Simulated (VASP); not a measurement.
# HfOs (Pm-3m) in VASP: a series of runs

Runs on HfOs. Level: r2SCAN. Tasks: single point.

Program: VASP 6.6.1. These are calculated values, not measurements. Logs are shortened: lines on timing, memory, paths and dates and some standing lists are left out, and cuts for length are marked.

## Step 1: The cell of the first run

Symmetry: Pm-3m, No. 221, cubic system. The conventional cell has a = 3.201 Å, b = 3.201 Å, c = 3.201 Å, α = 90.00°, β = 90.00°, γ = 90.00°. Within 3.7 Å of Hf (site symmetry m-3m) lie 8 Os at 2.77 Å and 6 Hf at 3.20 Å. Os (site symmetry m-3m) has 8 Hf at 2.77 Å and 6 Os at 3.20 Å within 3.7 Å.

## Step 2: Single point, r2SCAN

The input, POSCAR:

```
HfOs
1.0
    3.2012068884      0.0000000000      0.0000000000
    0.0000000000      3.2012068884      0.0000000000
    0.0000000000      0.0000000000      3.2012068884
Hf Os
1 1
Direct
    0.0000000000      0.0000000000      0.0000000000
    0.5000000000      0.5000000000      0.5000000000
```

The input, INCAR.step1:

```
SYSTEM = HfOs
PREC = Accurate
ENCUT = 520
ISMEAR = 1
SIGMA = 0.1
LREAL = .FALSE.
LASPH = .TRUE.
NELM = 80
NBANDS = 16
GGA = PE
ALGO = Normal
EDIFF = 1E-4
LWAVE = .TRUE.
LCHARG = .FALSE.
```

The input, INCAR.step2:

```
SYSTEM = HfOs
PREC = Accurate
ENCUT = 520
EDIFF = 1E-6
ISMEAR = 1
SIGMA = 0.1
LREAL = .FALSE.
LASPH = .TRUE.
NELM = 80
ALGO = Normal
ISIF = 2
LWAVE = .FALSE.
LCHARG = .TRUE.
METAGGA = R2SCAN
LMIXTAU = .TRUE.
LELF = .TRUE.
LVHAR = .TRUE.
NBANDS = 16
ISTART = 1
```

The input, KPOINTS:

```
regular mesh
0
G
  8 8 8
  0 0 0
```

Potentials or basis: VASP PAW PBE potentials, release 64 (Hf_pv, Os).

Command:

```bash
cat potpaw_PBE.64/Hf_pv/POTCAR potpaw_PBE.64/Os/POTCAR > POTCAR
cp INCAR.step1 INCAR
mpirun -np 1 vasp_std > vasp.out
cp INCAR.step2 INCAR
mpirun -np 1 vasp_std > vasp.out
```

OUTCAR:

```text
SYSTEM = HfOs
   PREC = Accurate
   ENCUT = 520
   EDIFF = 1E-6
   ISMEAR = 1
   LREAL = .FALSE.
   LASPH = .TRUE.
   NELM = 80
   ISIF = 2
   METAGGA = R2SCAN
   ISTART = 1

 ion  position               nearest neighbor table
   1  0.000  0.000  0.000-   2 2.77   2 2.77   2 2.77   2 2.77   2 2.77   2 2.77   2 2.77   2 2.77

   2  0.500  0.500  0.500-   1 2.77   1 2.77   1 2.77   1 2.77   1 2.77   1 2.77   1 2.77   1 2.77

  LATTYP: Found a simple cubic cell.
 ALAT       =     3.2012068884

  Lattice vectors:

 A1 = (   3.2012068884,   0.0000000000,   0.0000000000)
 A2 = (   0.0000000000,   3.2012068884,   0.0000000000)
 A3 = (   0.0000000000,   0.0000000000,   3.2012068884)

Analysis of symmetry for initial positions (statically):
=====================================================================
 Subroutine PRICEL returns:
 Original cell was already a primitive cell.

 Routine SETGRP: Setting up the symmetry group for a
 simple cubic supercell.

 Subroutine GETGRP returns: Found 48 space group operations
 (whereof 48 operations were pure point group operations)
 out of a pool of 48 trial point group operations.

The static configuration has the point symmetry O_h .

Analysis of symmetry for dynamics (positions and initial velocities):
=====================================================================
 Subroutine PRICEL returns:
 Original cell was already a primitive cell.

 Routine SETGRP: Setting up the symmetry group for a
 simple cubic supercell.

 Subroutine GETGRP returns: Found 48 space group operations
 (whereof 48 operations were pure point group operations)
 out of a pool of 48 trial point group operations.

The dynamic configuration has the point symmetry O_h .

 Subroutine INISYM returns: Found 48 space group operations
 (whereof 48 operations are pure point group operations),
 and found     1 'primitive' translations

----------------------------------------------------------------------------------------

                                     Primitive cell

  volume of cell :      32.8051

  direct lattice vectors                    reciprocal lattice vectors
     3.201206888  0.000000000  0.000000000     0.312382184  0.000000000  0.000000000
     0.000000000  3.201206888  0.000000000     0.000000000  0.312382184  0.000000000
     0.000000000  0.000000000  3.201206888     0.000000000  0.000000000  0.312382184

  length of vectors
     3.201206888  3.201206888  3.201206888     0.312382184  0.312382184  0.312382184

  position of ions in fractional coordinates (direct lattice)
     0.000000000  0.000000000  0.000000000
     0.500000000  0.500000000  0.500000000

  ion indices of the primitive-cell ions
   primitive index   ion index
                 1           1
                 2           2

----------------------------------------------------------------------------------------

 KPOINTS: regular mesh

Automatic generation of k-mesh.
 Grid dimensions read from file:
 generate k-points for:    8    8    8

 Generating k-lattice:

  Cartesian coordinates                     Fractional coordinates (reciprocal lattice)
     0.039047773  0.000000000  0.000000000     0.125000000  0.000000000  0.000000000
     0.000000000  0.039047773  0.000000000     0.000000000  0.125000000  0.000000000
     0.000000000  0.000000000  0.039047773     0.000000000  0.000000000  0.125000000

  Length of vectors
     0.039047773  0.039047773  0.039047773

  Shift w.r.t. Gamma in fractional coordinates (k-lattice)
     0.000000000  0.000000000  0.000000000

 Subroutine IBZKPT returns following result:
 ===========================================

 Found     35 irreducible k-points:

 Following reciprocal coordinates:
            Coordinates               Weight
  0.000000  0.000000  0.000000      1.000000
  0.125000  0.000000  0.000000      6.000000
  0.250000  0.000000  0.000000      6.000000
  0.375000  0.000000  0.000000      6.000000
  0.500000  0.000000  0.000000      3.000000
  0.125000  0.125000  0.000000     12.000000
[... 16 lines left out ...]
  0.375000  0.375000  0.125000     24.000000
  0.500000  0.375000  0.125000     24.000000
 [... further k-points ...]
   k-points           NKPTS =     35   k-points in BZ     NKDIM =     35   number of bands    NBANDS=     16
   number of dos      NEDOS =    301   number of ions     NIONS =      2
   total plane-waves  NPLWV =  13824
   dimension x,y,z NGX =    24 NGY =   24 NGZ =   24
   dimension x,y,z NGXF=    48 NGYF=   48 NGZF=   48
   ions per type =               1   1
   NGX,Y,Z   is equivalent  to a cutoff of  12.46, 12.46, 12.46 a.u.
   NGXF,Y,Z  is equivalent  to a cutoff of  24.93, 24.93, 24.93 a.u.
 SYSTEM =  HfOs
   PREC   = accura    normal or accurate (medium, high low for compatibility)
   ISTART =      1    job   : 0-new  1-cont  2-samecut
   ICHARG =      0    charge: 1-file 2-atom 10-const
   ISPIN  =      1    spin polarized calculation?
   LNONCOLLINEAR =      F non collinear calculations
   LSORBIT =      F    spin-orbit coupling
   LASPH  =      T    aspherical Exc in radial PAW
   ENCUT  =  520.0 eV  38.22 Ry    6.18 a.u.   5.95  5.95  5.95*2*pi/ulx,y,z
   NELM   =     80;   NELMIN=  2; NELMDL=  0     # of ELM steps
   EDIFF  = 0.1E-05   stopping-criterion for ELM
   LREAL  =      F    real-space projection
   EDIFFG = 0.1E-04   stopping-criterion for IOM
   NSW    =      0    number of steps for IOM
   IBRION =     -1    ionic relax: 0-MD 1-quasi-New 2-CG
   NFREE  =      0    steps in history (QN), initial steepest desc. (CG)
   ISIF   =      2    stress and relaxation
   ISYM   =      2    0-nonsym 1-usesym 2-fastsym
   POTIM  = 0.5000    time-step for ionic-motion
   TEBEG  =    0.0;   TEEND  =   0.0 temperature during run
   PSTRESS=    0.0 pullay stress
   NELECT =      18.0000    total number of electrons
   NUPDOWN=      -1.0000    fix difference up-down
   EMIN   =  10.00;   EMAX   =-10.00  energy-range for DOS
   EFERMI =   0.00;   METHOD = LEGACY
   ISMEAR =     1;   SIGMA  =   0.10  broadening in eV -4-tet -1-fermi 0-gaus
   EFERMI_NEDOS =   21; number of points for ismear=-14 and -15
   IALGO  =     38    algorithm
   IMIX   =      4    mixing-type and parameters
     AMIX     =   0.40;   BMIX     =  1.00
     AMIX_MAG =   1.60;   BMIX_MAG =  1.00
  volume/ion in A,a.u.               =      16.40       110.69
  Fermi-wavevector in a.u.,A,eV,Ry     =   1.340248  2.532702 24.439675  1.796265
  Thomas-Fermi vector in A             =   2.468576
   LORBIT       =      0    0 simple, 1 ext, 2 COOP (PROOUT), +10 PAW based schemes
   METAGGA = R2SCAN    functional components
   LHFCALC =     F    Hartree Fock is set to
   AEXX    =    0.0000 exact exchange contribution
   IVDW    =     0    specifies the selected vdW correction
   LEPSILON=     F    determine dielectric tensor
   LRPA    =     F    only Hartree local field effects (RPA)
 non-spin polarized calculation
 Methfessel and Paxton  Order N= 1 SIGMA  =   0.10
  energy-cutoff  :      520.00
  volume of cell :       32.81
 maximum number of plane-waves:       912
 NGX is ok and might be reduce to    24
   NGX = 11   NGY = 11   NGZ = 11

 number of electron      17.9999999 magnetization

 Free energy of the ion-electron system (eV)
  ---------------------------------------------------
  ext. energy  EPLUGINS =         0.00000000
  ---------------------------------------------------
  free energy    TOTEN  =       -99.78206839 eV

  energy without entropy =      -99.78179210  energy(sigma->0) =      -99.78197630

 E-fermi :   7.4266     XC(G=0): -14.0506

 val. band max:        7.3933317284   @ k =   0.5000   0.3750   0.0000
 cond. band min:       7.6296130330   @ k =   0.5000   0.5000   0.1250
 fundamental gap:      0.2362813046
 Fermi energy:         7.4265657859

 k-point     1 :       0.0000    0.0000    0.0000
  band No.  band energies     occupation
      1     -24.0618      2.00000
      2     -24.0618      2.00000
      3     -24.0618      2.00000
      4      -2.3004      2.00000
      5       1.5876      2.00000
      6       1.5876      2.00000
[... 8 lines left out ...]
     15      15.9985      0.00000
     16      15.9985      0.00000

 k-point     2 :       0.1250    0.0000    0.0000
  band No.  band energies     occupation
      1     -24.1335      2.00000
      2     -24.0594      2.00000
      3     -24.0594      2.00000
      4      -1.9141      2.00000
      5       1.7679      2.00000
      6       1.8712      2.00000
[... 8 lines left out ...]
     15      14.8928      0.00000
     16      17.9915      0.00000

 k-point     3 :       0.2500    0.0000    0.0000
  band No.  band energies     occupation
      1     -24.3026      2.00000
      2     -24.0534      2.00000
      3     -24.0534      2.00000
      4      -0.8363      2.00000
      5       2.2840      2.00000
      6       2.5366      2.00000
[... 8 lines left out ...]
     15      13.4181      0.00000
     16      19.4927      0.00000

 k-point     4 :       0.3750    0.0000    0.0000
  band No.  band energies     occupation
      1     -24.4666      2.00000
      2     -24.0475      2.00000
      3     -24.0475      2.00000
      4       0.6797      2.00000
      5       2.9697      2.00000
      6       3.0161      2.00000
[... 8 lines left out ...]
     15      13.6447      0.00000
     16      19.4926      0.00000
[... 324 lines left out ...]
 k-point    22 :       0.5000    0.2500    0.1250
  band No.  band energies     occupation
      1     -24.4734      2.00000
      2     -24.2368      2.00000
      3     -24.0808      2.00000
      4       1.8981      2.00000
      5       2.1895      2.00000
      6       4.0489      2.00000
[... 8 lines left out ...]
     15      14.8246      0.00000
     16      19.4909      0.00000

 k-point    23 :       0.3750    0.3750    0.1250
  band No.  band energies     occupation
      1     -24.3930      2.00000
      2     -24.3765      2.00000
      3     -24.0717      2.00000
      4       1.4704      2.00000
      5       2.0643      2.00000
      6       3.8078      2.00000
[... 8 lines left out ...]
     15      15.8952      0.00000
     16      18.4038      0.00000

 k-point    24 :       0.5000    0.3750    0.1250
  band No.  band energies     occupation
      1     -24.4417      2.00000
      2     -24.3731      2.00000
      3     -24.0655      2.00000
      4       1.5262      2.00000
      5       1.7821      2.00000
      6       3.7605      2.00000
[... 8 lines left out ...]
     15      15.1230      0.00000
     16      18.8935      0.00000

 [... further k-points ...]

------------------------ aborting loop because EDIFF is reached ----------------------------------------

  FORCE on cell =-STRESS in cart. coord.  units (eV):
  Direction    XX          YY          ZZ          XY          YZ          ZX
  --------------------------------------------------------------------------------------
  -------------------------------------------------------------------------------------
  Total        1.8442146      1.8442146      1.8442146     -0.0000000      0.0000000      0.0000000
  in kB       90.0701365     90.0701365     90.0701365     -0.0000000      0.0000000      0.0000000
  external PRESSURE =      90.0701365 kB  Pullay stress =       0.0000000 kB

 VOLUME and BASIS-vectors are now :
 -----------------------------------------------------------------------------
  energy-cutoff  :      520.00
  volume of cell :       32.81
      direct lattice vectors                 reciprocal lattice vectors
     3.201206888  0.000000000  0.000000000     0.312382184  0.000000000  0.000000000
     0.000000000  3.201206888  0.000000000     0.000000000  0.312382184  0.000000000
     0.000000000  0.000000000  3.201206888     0.000000000  0.000000000  0.312382184

 POSITION                                       TOTAL-FORCE (eV/Angst)
 -----------------------------------------------------------------------------------
      0.00000      0.00000      0.00000         0.000000      0.000000      0.000000
      1.60060      1.60060      1.60060         0.000000      0.000000      0.000000
 -----------------------------------------------------------------------------------
    total drift:                                0.000000      0.000000     -0.000000

  FREE ENERGIE OF THE ION-ELECTRON SYSTEM (eV)
  ---------------------------------------------------
  free  energy   TOTEN  =       -99.7820683935 eV

  energy  without entropy=      -99.7817920984  energy(sigma->0) =      -99.78197630
```

It took 36 s on 1 thread of Intel Xeon 8481C, shared host; peak memory 0.16 GiB.

What came out:

* Free energy: -99.7821 eV
* Pressure: 9.0 GPa
* Band gap on the k mesh: zero (bands 9 and 10 overlap by 1.67 eV)

Caveat: the cell stands under pressure; the PAW data sets were made with another functional, which shifts forces and pressure a little; spin-orbit coupling is left out, which moves the levels of the heavy elements.

## Step 3: Single point, r2SCAN

This run uses another cell than the first one, of 14.97 Å³/atom.

The input, POSCAR:

```
HfOs
1.0
    3.1049689637      0.0000000000      0.0000000000
    0.0000000000      3.1049689637      0.0000000000
    0.0000000000      0.0000000000      3.1049689637
Hf Os
1 1
Direct
    0.0000000000      0.0000000000      0.0000000000
    0.5000000000      0.5000000000      0.5000000000
```

The input, INCAR.step1:

```
  PREC = Accurate
  ENCUT = 520
  ISMEAR = 1
  SIGMA = 0.1
  LREAL = False
  LASPH = True
  NELM = 80
  NBANDS = 16
  GGA = PE
  ALGO = Normal
  EDIFF = 1E-4
  LWAVE = True
  LCHARG = False
```

The input, INCAR.step2:

```
  PREC = Accurate
  ENCUT = 520
  EDIFF = 1E-6
  ISMEAR = 1
  SIGMA = 0.1
  LREAL = False
  LASPH = True
  NELM = 80
  ALGO = Normal
  ISIF = 2
  LWAVE = False
  LCHARG = False
  METAGGA = R2SCAN
  LMIXTAU = True
  NBANDS = 16
  ISTART = 1
```

The input, KPOINTS:

```
regular mesh
0
Gamma
  8 8 8
```

Potentials or basis: VASP PAW PBE potentials, release 64 (Hf_pv, Os).

Command:

```bash
cat potpaw_PBE.64/Hf_pv/POTCAR potpaw_PBE.64/Os/POTCAR > POTCAR
cp INCAR.step1 INCAR
mpirun -np 1 vasp_std > vasp.out
cp INCAR.step2 INCAR
mpirun -np 1 vasp_std > vasp.out
```

It took 32 s on 1 thread of Intel Xeon 8481C, shared host; peak memory 0.16 GiB.

The run converged. Its results:

```yaml
Free_energy: -99.3621 eV
Pressure: 39.5 GPa
Band_gap_on_the_k_mesh: zero (bands 9 and 10 overlap by 2.02 eV)
```

Levels at points of the mesh, in eV from the Fermi level:
| k point | band 7 | band 8 | band 9 | band 10 | band 11 | band 12 |
| --- | --- | --- | --- | --- | --- | --- |
| (0.00, 0.00, 0.00) | -2.23 | -2.23 | -2.23 | 2.86 | 2.86 | 7.05 |
| (0.50, 0.00, 0.00) | -2.45 | -2.45 | -1.56 | -1.14 | 1.29 | 1.29 |
| (0.50, 0.50, 0.00) | -4.45 | 0.66 | 0.88 | 0.99 | 0.99 | 3.72 |
| (0.50, 0.50, 0.50) | -2.73 | -2.73 | -2.73 | 0.79 | 0.79 | 5.34 |

Caveat: the cell stands under pressure; the PAW data sets were made with another functional, which shifts forces and pressure a little; spin-orbit coupling is left out, which moves the levels of the heavy elements.

The gap in the log of VASP goes by the Fermi energy; the results here count the filled bands.